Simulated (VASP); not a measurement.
# Sr3Hg (Pm-3m) in VASP: further runs, part 2 of 2

VASP 6.6.1. The steps go on from the part before.

### Step 4. Single point, PBEsol

This run uses another cell than the first one, of 46.08 Å³/atom, 1.048 times its volume.

Contents of INCAR:

```
PREC = Accurate
ENCUT = 520
EDIFF = 1E-6
ISMEAR = 1
SIGMA = 0.1
LREAL = False
LASPH = True
NELM = 80
ALGO = Normal
ISIF = 2
LWAVE = False
LCHARG = False
GGA = PS
NBANDS = 29
```

Contents of KPOINTS:

```
Automatic mesh
0
Gamma
  4 4 4
```

Contents of POSCAR:

```
Sr3Hg
1.0
    5.6909602765      0.0000000000      0.0000000000
    0.0000000000      5.6909602765      0.0000000000
    0.0000000000      0.0000000000      5.6909602765
Sr Hg
3 1
Direct
    0.5000000000      0.5000000000      0.0000000000
    0.5000000000      0.0000000000      0.5000000000
    0.0000000000      0.5000000000      0.5000000000
    0.0000000000      0.0000000000      0.0000000000
```

Potentials or basis: VASP PAW PBE potentials, release 64 (Sr_sv, Hg).

Run with:

```console
cat potpaw_PBE.64/Sr_sv/POTCAR potpaw_PBE.64/Hg/POTCAR > POTCAR
mpirun -np 1 vasp_std > vasp.out
```

OUTCAR:

```text
PREC = Accurate
   ENCUT = 520
   EDIFF = 1E-6
   ISMEAR = 1
   LREAL = False
   LASPH = True
   NELM = 80
   ISIF = 2
   GGA = PS

 ion  position               nearest neighbor table
   1  0.500  0.500  0.000-   2 4.02   3 4.02   4 4.02   2 4.02   3 4.02   2 4.02   4 4.02   2 4.02
                             3 4.02   4 4.02   3 4.02   4 4.02
   2  0.500  0.000  0.500-   1 4.02   3 4.02   4 4.02   1 4.02   4 4.02   1 4.02   3 4.02   1 4.02
                             3 4.02   4 4.02   4 4.02   3 4.02
   3  0.000  0.500  0.500-   1 4.02   2 4.02   4 4.02   1 4.02   4 4.02   2 4.02   4 4.02   4 4.02
                             1 4.02   2 4.02   1 4.02   2 4.02
   4  0.000  0.000  0.000-   1 4.02   2 4.02   3 4.02   2 4.02   3 4.02   1 4.02   3 4.02   3 4.02
                             1 4.02   2 4.02   2 4.02   1 4.02

  LATTYP: Found a simple cubic cell.
 ALAT       =     5.6909602765

  Lattice vectors:

 A1 = (   5.6909602765,   0.0000000000,   0.0000000000)
 A2 = (   0.0000000000,   5.6909602765,   0.0000000000)
 A3 = (   0.0000000000,   0.0000000000,   5.6909602765)

Analysis of symmetry for initial positions (statically):
=====================================================================
 Subroutine PRICEL returns:
 Original cell was already a primitive cell.

 Routine SETGRP: Setting up the symmetry group for a
 simple cubic supercell.

 Subroutine GETGRP returns: Found 48 space group operations
 (whereof 48 operations were pure point group operations)
 out of a pool of 48 trial point group operations.

The static configuration has the point symmetry O_h .

Analysis of symmetry for dynamics (positions and initial velocities):
=====================================================================
 Subroutine PRICEL returns:
 Original cell was already a primitive cell.

 Routine SETGRP: Setting up the symmetry group for a
 simple cubic supercell.
[... 110 lines left out ...]
   EFERMI_NEDOS =   21; number of points for ismear=-14 and -15
   IALGO  =     38    algorithm
   IMIX   =      4    mixing-type and parameters
     AMIX     =   0.40;   BMIX     =  1.00
     AMIX_MAG =   1.60;   BMIX_MAG =  1.00
  volume/ion in A,a.u.               =      46.08       310.95
  Fermi-wavevector in a.u.,A,eV,Ry     =   0.999936  1.889606 13.604095  0.999873
  Thomas-Fermi vector in A             =   2.132260
   LORBIT       =      0    0 simple, 1 ext, 2 COOP (PROOUT), +10 PAW based schemes
   GGA     = PS    functional components
   LHFCALC =     F    Hartree Fock is set to
   AEXX    =    0.0000 exact exchange contribution
   IVDW    =     0    specifies the selected vdW correction
   LEPSILON=     F    determine dielectric tensor
   LRPA    =     F    only Hartree local field effects (RPA)
 non-spin polarized calculation
 Methfessel and Paxton  Order N= 1 SIGMA  =   0.10
  energy-cutoff  :      520.00
  volume of cell :      184.31
 maximum number of plane-waves:      4982
   NGX = 21   NGY = 21   NGZ = 21

 number of electron      41.9999999 magnetization

 Free energy of the ion-electron system (eV)
  ---------------------------------------------------
  ext. energy  EPLUGINS =         0.00000000
  ---------------------------------------------------
  free energy    TOTEN  =        -6.40263409 eV

  energy without entropy =       -6.38806844  energy(sigma->0) =       -6.39777888

 E-fermi :   1.6269     XC(G=0):  -7.9810

 val. band max:        1.5967750805   @ k =   0.5000   0.2500   0.2500
 cond. band min:       1.6491863934   @ k =   0.2500   0.2500   0.2500
 fundamental gap:      0.0524113128
 Fermi energy:         1.6268678025

 k-point     1 :       0.0000    0.0000    0.0000
  band No.  band energies     occupation
      1     -34.9235      2.00000
      2     -34.8926      2.00000
      3     -34.8926      2.00000
      4     -17.0278      2.00000
      5     -17.0278      2.00000
      6     -17.0278      2.00000
[... 309 lines left out ...]
     28       3.9445      0.00000
     29       4.7489      0.00000

------------------------ aborting loop because EDIFF is reached ----------------------------------------

  FORCE on cell =-STRESS in cart. coord.  units (eV):
  Direction    XX          YY          ZZ          XY          YZ          ZX
  --------------------------------------------------------------------------------------
  -------------------------------------------------------------------------------------
  Total       -2.5406386     -2.5406386     -2.5406386      0.0000000      0.0000000     -0.0000000
  in kB      -22.0849697    -22.0849697    -22.0849697      0.0000000      0.0000000     -0.0000000
  external PRESSURE =     -22.0849697 kB  Pullay stress =       0.0000000 kB

 VOLUME and BASIS-vectors are now :
 -----------------------------------------------------------------------------
  energy-cutoff  :      520.00
  volume of cell :      184.31
      direct lattice vectors                 reciprocal lattice vectors
     5.690960277  0.000000000  0.000000000     0.175717269  0.000000000  0.000000000
     0.000000000  5.690960277  0.000000000     0.000000000  0.175717269  0.000000000
     0.000000000  0.000000000  5.690960277     0.000000000  0.000000000  0.175717269

 POSITION                                       TOTAL-FORCE (eV/Angst)
 -----------------------------------------------------------------------------------
      2.84548      2.84548      0.00000         0.000000      0.000000      0.000000
      2.84548      0.00000      2.84548         0.000000      0.000000      0.000000
      0.00000      2.84548      2.84548         0.000000      0.000000      0.000000
      0.00000      0.00000      0.00000         0.000000      0.000000      0.000000
 -----------------------------------------------------------------------------------
    total drift:                                0.000000     -0.000000     -0.000000

  FREE ENERGIE OF THE ION-ELECTRON SYSTEM (eV)
  ---------------------------------------------------
  free  energy   TOTEN  =        -6.4026340950 eV

  energy  without entropy=       -6.3880684373  energy(sigma->0) =       -6.39777888
```

OSZICAR:

```text
N       E                     dE             d eps       ncg     rms          rms(c)
DAV:   1     0.272209307561E+03    0.27221E+03   -0.19152E+04   580   0.125E+03
DAV:   2     0.165413686410E+02   -0.25567E+03   -0.24924E+03   630   0.308E+02
DAV:   3    -0.554204712876E+01   -0.22083E+02   -0.21833E+02   905   0.669E+01
DAV:   4    -0.657201207861E+01   -0.10300E+01   -0.10277E+01   830   0.121E+01
DAV:   5    -0.661259514182E+01   -0.40583E-01   -0.40579E-01   846   0.202E+00    0.226E+01
DAV:   6    -0.641313527392E+01    0.19946E+00   -0.67890E-01   660   0.400E+00    0.126E+01
DAV:   7    -0.640600945638E+01    0.71258E-02   -0.13411E-01   750   0.184E+00    0.173E+00
DAV:   8    -0.640238959017E+01    0.36199E-02   -0.34187E-02   852   0.629E-01    0.386E-01
DAV:   9    -0.640248235694E+01   -0.92767E-04   -0.18303E-03   752   0.174E-01    0.144E-01
DAV:  10    -0.640262142350E+01   -0.13907E-03   -0.25786E-04   980   0.669E-02    0.333E-02
DAV:  11    -0.640263317202E+01   -0.11749E-04   -0.21825E-05   704   0.242E-02    0.144E-02
DAV:  12    -0.640263409498E+01   -0.92297E-06   -0.34080E-06   585   0.877E-03
   1 F= -.64026341E+01 E0= -.63977789E+01  d E =-.145657E-01
```

stdout:

```text
POSCAR found type information on POSCAR SrHg
 POSCAR found :  2 types and       4 ions
 scaLAPACK will be used
 -----------------------------------------------------------------------------
|                                                                             |
|                                                                             |
|     You enforced a specific xc type in the INCAR file but a different       |
|     I HOPE YOU KNOW WHAT YOU ARE DOING!                                     |
|                                                                             |
 -----------------------------------------------------------------------------

 LDA part: xc-table for (Slater+PW92), standard interpolation
 POSCAR, INCAR and KPOINTS ok, starting setup
 FFT: planning ... GRIDC
 FFT: planning ... GRID_SOFT
 FFT: planning ... GRID
 WAVECAR not read
 entering main loop
```

It took 46 s on 1 thread of Intel Xeon Platinum 8375C at 2.90GHz (Ice Lake), shared host; peak memory 0.26 GiB.

Results:

```yaml
Free_energy: -6.4026 eV
Pressure: -2.2 GPa
Band_gap_on_the_k_mesh: zero (band 21 reaches 2.07 eV, above the bottom of band 22 at 1.46 eV)
```

Caveat: the PAW data sets were made with another functional, which shifts forces and pressure a little; spin-orbit coupling is left out, which moves the levels of the heavy elements.

### Step 5. The runs side by side

```csv
cell,gap on the mesh (eV),pressure (GPa)
"a = 5.603 Å, 4 atoms",none,-1.8
"a = 5.648 Å, 4 atoms",none,-2.0
"a = 5.691 Å, 4 atoms",none,-2.2
```

Alike in all rows: task single point; level PBEsol; potentials or basis VASP PAW PBE potentials, release 64 (Sr_sv, Hg); no spin polarisation; k mesh 4 × 4 × 4; cutoff (eV) 520; smearing methfessel-paxton 0.1 eV.

Caveats: the PAW data sets were made with another functional, which shifts forces and pressure a little; spin-orbit coupling is left out, which moves the levels of the heavy elements.

Total energies depend on the potentials used, so only differences within one code and one set of settings carry meaning.
